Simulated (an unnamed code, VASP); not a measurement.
# CdPbSO in two plane-wave programs, part 2 of 3

Aim: how closely do two programs agree when they are given the same cell, functional and k mesh? The cell is invented: As first built, before any earlier steps moved the atoms (in the runner's words): it takes the PbS structure with some of its atoms replaced by other elements, volume scaled by an estimate. It may not be a known or stable phase. The cell is taken from a series of VASP runs on this material, whose earlier steps may have relaxed, scaled or displaced it; both programs get it as it stands.

VASP 6.6.1 and the unnamed code.

So far: Set-up; the unnamed code: zone-centre phonons, LDA.

## Step 3: VASP: zone-centre phonons, LDA

Level of this step: LDA; plane waves and PAW (Pb_d, Cd, S, O); invented cell (VASP).

The same cell, functional (in two slightly different forms) and mesh now go to VASP, with its own data sets and cutoff.

Lines of VASP's logs that name or quote its potential files are left out.

The input, INCAR:

```
SYSTEM = CdPbSO
PREC = Accurate
ENCUT = 520
EDIFF = 1E-08
NELM = 100
ISMEAR = 0
SIGMA = 0.05
LREAL = .FALSE.
ALGO = Normal
GGA = CA
NBANDS = 25
LORBIT = 11
LWAVE = .FALSE.
LCHARG = .FALSE.
KPAR = 2
IBRION = 8
LEPSILON = .TRUE.
ISIF = 2
```

The input, POSCAR:

```
CdPbSO
1.0
    3.4845284133      0.0373016679      0.0027962709
   -1.7588269619      3.3587475049      0.4249282133
    0.0071276996      1.0282338125      6.4644815989
Pb Cd S O
1 1 1 1
Direct
    0.9504448466      0.9037035568      0.0482046533
    0.0851269274      0.1684206410      0.4892614990
    0.7119320077      0.4261586888      0.7110216946
    0.5801662182      0.1616441136      0.2504391531
```

The input, KPOINTS:

```
Automatic mesh
0
Gamma
7 7 4
0 0 0
```

Potentials, in the order of the species: Pb_d, Cd, S and O (LDA family, release 64).

Launch:

```
$ mpirun -np 2 vasp_std
```

The log of the run:

```text
[banner, memory and clock lines left out]
running    2 mpi-ranks, on    1 nodes
 distrk:  each k-point on    1 cores,    2 groups
 distr:  one band on    1 cores,    1 groups

 POSCAR found type information on POSCAR PbCdS O
 POSCAR found :  4 types and       4 ions
 LDA part: xc-table for (Slater(with rela. corr.)+CA(PZ))
 , standard interpolation
 POSCAR, INCAR and KPOINTS ok, starting setup
 FFT: planning ... GRIDC
 FFT: planning ... GRID_SOFT
 FFT: planning ... GRID
 WAVECAR not read
 entering main loop
       N       E                     dE             d eps       ncg     rms          rms(c)
DAV:   1     0.365291298725E+03    0.36529E+03   -0.18425E+04  4950   0.166E+03
DAV:   2     0.128572904395E+02   -0.35243E+03   -0.34084E+03  5149   0.429E+02
DAV:   3    -0.204861239842E+02   -0.33343E+02   -0.32705E+02  6370   0.136E+02
DAV:   4    -0.214572275784E+02   -0.97110E+00   -0.96855E+00  5720   0.247E+01
DAV:   5    -0.214853061006E+02   -0.28079E-01   -0.28066E-01  6645   0.441E+00    0.122E+01
DAV:   6    -0.191550192341E+02    0.23303E+01   -0.11683E+01  7616   0.390E+01    0.972E+00
DAV:   7    -0.188453865600E+02    0.30963E+00   -0.32252E+00  5593   0.128E+01    0.570E+00
DAV:   8    -0.188172741646E+02    0.28112E-01   -0.61219E-01  5284   0.489E+00    0.149E+00
DAV:   9    -0.188119621347E+02    0.53120E-02   -0.45914E-02  7818   0.165E+00    0.293E-01
DAV:  10    -0.188115286784E+02    0.43346E-03   -0.12321E-02  6068   0.893E-01    0.121E-01
DAV:  11    -0.188114481792E+02    0.80499E-04   -0.78330E-04  6714   0.255E-01    0.456E-02
DAV:  12    -0.188114562049E+02   -0.80257E-05   -0.11865E-04  5331   0.788E-02    0.240E-02
DAV:  13    -0.188114570021E+02   -0.79719E-06   -0.55082E-06  7138   0.187E-02    0.783E-03
DAV:  14    -0.188114566328E+02    0.36927E-06   -0.11635E-06  5320   0.919E-03    0.317E-03
DAV:  15    -0.188114566038E+02    0.29024E-07   -0.15858E-07  5882   0.359E-03    0.585E-04
DAV:  16    -0.188114566004E+02    0.34051E-08   -0.40282E-08  4550   0.182E-03
   1 F= -.18811457E+02 E0= -.18811457E+02  d E =-.963930E-11
 Linear response reoptimize wavefunctions to high precision
DAV:   1    -0.188114566005E+02   -0.68212E-10   -0.73359E-09  4523   0.764E-04
DAV:   2    -0.188114566006E+02   -0.12051E-09   -0.68735E-10  2669   0.188E-04
DAV:   3    -0.188114566006E+02    0.31832E-11   -0.10041E-10  2657   0.904E-05
 Linear response G [H, r] |phi>, progress :
  Direction:   1
       N       E                     dE             d eps       ncg     rms
RMM:   1    -0.160379989732E+03   -0.16038E+03    0.14268E+02  8946   0.132E+02
RMM:   2    -0.153797581787E+03    0.65824E+01   -0.27812E+01  7960   0.385E+01
RMM:   3    -0.154342481880E+03   -0.54490E+00   -0.34569E+00  8611   0.137E+01
RMM:   4    -0.154384842080E+03   -0.42360E-01   -0.53411E-01  8362   0.538E+00
RMM:   5    -0.154392580987E+03   -0.77389E-02   -0.12979E-01  8733   0.240E+00
RMM:   6    -0.154393811133E+03   -0.12301E-02   -0.42226E-02  8778   0.123E+00
RMM:   7    -0.154394046011E+03   -0.23488E-03   -0.66308E-03  8868   0.464E-01
RMM:   8    -0.154394093382E+03   -0.47370E-04   -0.13053E-03  8845   0.180E-01
RMM:   9    -0.154394069392E+03    0.23989E-04   -0.17763E-04  8767   0.780E-02
RMM:  10    -0.154394073313E+03   -0.39203E-05   -0.10888E-04  8876   0.346E-02
RMM:  11    -0.154394073584E+03   -0.27144E-06    0.23072E-05  9024   0.179E-02
RMM:  12    -0.154394072388E+03    0.11964E-05    0.48055E-05  8634   0.101E-02
RMM:  13    -0.154394072419E+03   -0.31527E-07    0.24533E-05  8385   0.604E-03
RMM:  14    -0.154394072632E+03   -0.21258E-06    0.23036E-05  8040   0.417E-03
RMM:  15    -0.154394072688E+03   -0.56506E-07    0.29862E-05  7689   0.315E-03
RMM:  16    -0.154394072515E+03    0.17339E-06   -0.19113E-05  7521   0.273E-03
RMM:  17    -0.154394072697E+03   -0.18194E-06   -0.35030E-05  7438   0.254E-03
RMM:  18    -0.154394072487E+03    0.21000E-06   -0.26700E-05  7227   0.244E-03
RMM:  19    -0.154394072729E+03   -0.24192E-06    0.44165E-06  7051   0.240E-03
RMM:  20    -0.154394072661E+03    0.68279E-07    0.18207E-05  6903   0.238E-03
 Linear response G [H, r] |phi>, progress :
  Direction:   2
       N       E                     dE             d eps       ncg     rms
RMM:   1    -0.162212030646E+03   -0.16221E+03    0.11138E+02  8794   0.132E+02
RMM:   2    -0.153948204863E+03    0.82638E+01   -0.29658E+01  8151   0.374E+01
RMM:   3    -0.154396570279E+03   -0.44837E+00   -0.29732E+00  8586   0.133E+01
RMM:   4    -0.154438397566E+03   -0.41827E-01   -0.63310E-01  8479   0.563E+00
RMM:   5    -0.154446667539E+03   -0.82700E-02   -0.13071E-01  8704   0.242E+00
RMM:   6    -0.154447866477E+03   -0.11989E-02   -0.45260E-02  8779   0.126E+00
RMM:   7    -0.154448148083E+03   -0.28161E-03   -0.80035E-03  8920   0.493E-01
RMM:   8    -0.154448182329E+03   -0.34246E-04   -0.10238E-03  8819   0.181E-01
RMM:   9    -0.154448192382E+03   -0.10053E-04   -0.14964E-04  8794   0.725E-02
[...]
RMM:   1    -0.106215753969E+00   -0.10622E+00   -0.48671E-02 11877   0.135E+00
RMM:   2    -0.100783792171E+00    0.54320E-02   -0.38969E-03  7882   0.422E-01    0.157E-01
RMM:   3    -0.101101776173E+00   -0.31798E-03   -0.71827E-04  8752   0.193E-01    0.610E-02
RMM:   4    -0.101409527162E+00   -0.30775E-03   -0.97941E-05  8255   0.713E-02    0.250E-02
[...]
RMM:   4    -0.123404570592E+00   -0.23906E-03   -0.19274E-04  8592   0.879E-02    0.408E-02
RMM:   5    -0.123435155567E+00   -0.30585E-04   -0.40486E-05  8476   0.438E-02    0.204E-02
RMM:   6    -0.123429950758E+00    0.52048E-05   -0.84783E-06  8570   0.212E-02    0.813E-03
RMM:   7    -0.123429053107E+00    0.89765E-06   -0.12278E-06  8314   0.889E-03    0.248E-03
RMM:   8    -0.123432879382E+00   -0.38263E-05   -0.20004E-07  8268   0.374E-03    0.875E-04
RMM:   9    -0.123434413393E+00   -0.15340E-05   -0.60658E-08  8735   0.165E-03    0.172E-04
RMM:  10    -0.123434387525E+00    0.25868E-07   -0.17960E-08  8875   0.740E-04    0.794E-05
RMM:  11    -0.123434305921E+00    0.81604E-07    0.24943E-09  8674   0.402E-04    0.234E-05
RMM:  12    -0.123434247808E+00    0.58114E-07    0.13061E-08  8564   0.215E-04    0.133E-05
RMM:  13    -0.123434216695E+00    0.31113E-07   -0.56542E-09  9304   0.128E-04    0.537E-06
RMM:  14    -0.123434231194E+00   -0.14499E-07   -0.75959E-08  8669   0.870E-05    0.538E-06
RMM:  15    -0.123434217924E+00    0.13271E-07   -0.73000E-08  9048   0.669E-05    0.947E-07
RMM:  16    -0.123434213325E+00    0.45992E-08   -0.68135E-08  8568   0.594E-05    0.698E-07
 first order change of Fermi-energy  -0.14464E+00
 force on displaced ion       3 direction 3 :   0.023   0.229  -5.676
 Born effective charge ion    3 direction 3 :   0.002  -0.002  -3.086
 Linear response progress:
  Degree of freedom:  10/ 12
       N       E                     dE             d eps       ncg     rms          rms(c)
RMM:   1    -0.362607465657E+00   -0.36261E+00    0.35529E-01 11397   0.303E+00
RMM:   2    -0.353356906498E+00    0.92506E-02   -0.20146E-02  7598   0.110E+00    0.133E-01
RMM:   3    -0.354090566553E+00   -0.73366E-03   -0.28981E-03  8248   0.358E-01    0.769E-02
RMM:   4    -0.355194365729E+00   -0.11038E-02   -0.60236E-04  7936   0.161E-01    0.131E-02
RMM:   5    -0.355063697680E+00    0.13067E-03   -0.62563E-05  8589   0.622E-02    0.630E-03
RMM:   6    -0.355037329643E+00    0.26368E-04   -0.95224E-06  8207   0.229E-02    0.222E-03
RMM:   7    -0.355042357290E+00   -0.50276E-05   -0.26307E-06  9101   0.111E-02    0.923E-04
RMM:   8    -0.355050499868E+00   -0.81426E-05   -0.35115E-07  8470   0.457E-03    0.422E-04
RMM:   9    -0.355047764583E+00    0.27353E-05   -0.61056E-08  8878   0.195E-03    0.802E-05
RMM:  10    -0.355048780966E+00   -0.10164E-05   -0.20467E-08  8770   0.895E-04    0.351E-05
RMM:  11    -0.355048886490E+00   -0.10552E-06   -0.11471E-08  8967   0.439E-04    0.107E-05
RMM:  12    -0.355048839584E+00    0.46906E-07   -0.89059E-09  9105   0.223E-04    0.410E-06
RMM:  13    -0.355048876880E+00   -0.37296E-07   -0.69732E-09  9431   0.132E-04    0.225E-06
RMM:  14    -0.355048862852E+00    0.14029E-07   -0.69109E-09  8657   0.804E-05    0.741E-07
RMM:  15    -0.355048867565E+00   -0.47136E-08   -0.92691E-09  7434   0.588E-05    0.497E-07
 first order change of Fermi-energy  -0.48162E+00
 force on displaced ion       4 direction 1 :  -1.788   0.045   0.185
 Born effective charge ion    4 direction 1 :  -3.005  -0.001   0.023
 Linear response progress:
  Degree of freedom:  11/ 12
       N       E                     dE             d eps       ncg     rms          rms(c)
RMM:   1    -0.367097239105E+00   -0.36710E+00    0.32250E-01 11185   0.298E+00
RMM:   2    -0.357641430283E+00    0.94558E-02   -0.18213E-02  7604   0.103E+00    0.942E-02
RMM:   3    -0.358442985847E+00   -0.80156E-03   -0.21271E-03  8044   0.321E-01    0.535E-02
RMM:   4    -0.359498412935E+00   -0.10554E-02   -0.53344E-04  7847   0.157E-01    0.155E-02
RMM:   5    -0.359539390584E+00   -0.40978E-04   -0.66759E-05  8701   0.640E-02    0.787E-03
RMM:   6    -0.359425877770E+00    0.11351E-03   -0.10806E-05  7966   0.237E-02    0.197E-03
RMM:   7    -0.359453196950E+00   -0.27319E-04   -0.21541E-06  8799   0.106E-02    0.766E-04
RMM:   8    -0.359454092759E+00   -0.89581E-06   -0.29978E-07  8651   0.416E-03    0.254E-04
RMM:   9    -0.359453642874E+00    0.44988E-06   -0.49844E-08  8890   0.169E-03    0.966E-05
RMM:  10    -0.359453965100E+00   -0.32223E-06   -0.15844E-08  8965   0.812E-04    0.326E-05
RMM:  11    -0.359454183052E+00   -0.21795E-06   -0.68305E-09  8990   0.389E-04    0.142E-05
RMM:  12    -0.359454158100E+00    0.24952E-07   -0.80576E-09  9037   0.193E-04    0.727E-06
RMM:  13    -0.359454180999E+00   -0.22900E-07   -0.56632E-09  9287   0.108E-04    0.249E-06
RMM:  14    -0.359454170743E+00    0.10256E-07   -0.79867E-09  8762   0.689E-05    0.188E-06
RMM:  15    -0.359454185961E+00   -0.15219E-07   -0.11534E-08  8485   0.522E-05    0.272E-07
RMM:  16    -0.359454184317E+00    0.16449E-08   -0.77977E-09  7357   0.447E-05    0.222E-07
 first order change of Fermi-energy   0.55772E+00
 force on displaced ion       4 direction 2 :   0.047  -1.919  -0.086
 Born effective charge ion    4 direction 2 :   0.001  -2.877  -0.266
 Linear response progress:
  Degree of freedom:  12/ 12
       N       E                     dE             d eps       ncg     rms          rms(c)
RMM:   1    -0.376363737171E+00   -0.37636E+00    0.38728E-01 10824   0.309E+00
RMM:   2    -0.369035093113E+00    0.73286E-02   -0.19402E-02  7737   0.106E+00    0.173E-01
RMM:   3    -0.369698920978E+00   -0.66383E-03   -0.26500E-03  8117   0.341E-01    0.989E-02
RMM:   4    -0.370396467164E+00   -0.69755E-03   -0.52961E-04  8495   0.144E-01    0.359E-02
RMM:   5    -0.370603837945E+00   -0.20737E-03   -0.69386E-05  8356   0.634E-02    0.124E-02
RMM:   6    -0.370610809520E+00   -0.69716E-05   -0.13491E-05  7788   0.288E-02    0.423E-03
RMM:   7    -0.370620950020E+00   -0.10140E-04   -0.30601E-06  8254   0.137E-02    0.171E-03
RMM:   8    -0.370601301123E+00    0.19649E-04   -0.72000E-07  8475   0.639E-03    0.654E-04
RMM:   9    -0.370603662170E+00   -0.23610E-05   -0.12707E-07  8731   0.267E-03    0.417E-04
RMM:  10    -0.370604973240E+00   -0.13111E-05   -0.37476E-08  8313   0.127E-03    0.115E-04
RMM:  11    -0.370604798026E+00    0.17521E-06   -0.19435E-08  8923   0.638E-04    0.571E-05
RMM:  12    -0.370604874754E+00   -0.76727E-07   -0.15509E-08  8735   0.325E-04    0.149E-05
RMM:  13    -0.370604866292E+00    0.84619E-08   -0.15719E-08  8947   0.190E-04    0.106E-05
 first order change of Fermi-energy   0.13208E+00
 force on displaced ion       4 direction 3 :   0.187  -0.089  -5.502
 Born effective charge ion    4 direction 3 :   0.008  -0.060  -3.717
 Born effective charges drift removed
 Linear response finished
```

(Part 2 of 3 ends here.)

[Lines on the potential files, build, host, timing and source positions are cut from VASP's logs without a mark.]

[Logs are printed without paths, hosts, clocks, repeated set-up lines and the standing remarks that a program may print on its own settings, such as how far it seeks lower states.]

[Hosts, paths, dates, database ids (printed as entryN), source tags and the programs' standing remarks are cut or masked in the printed files.]
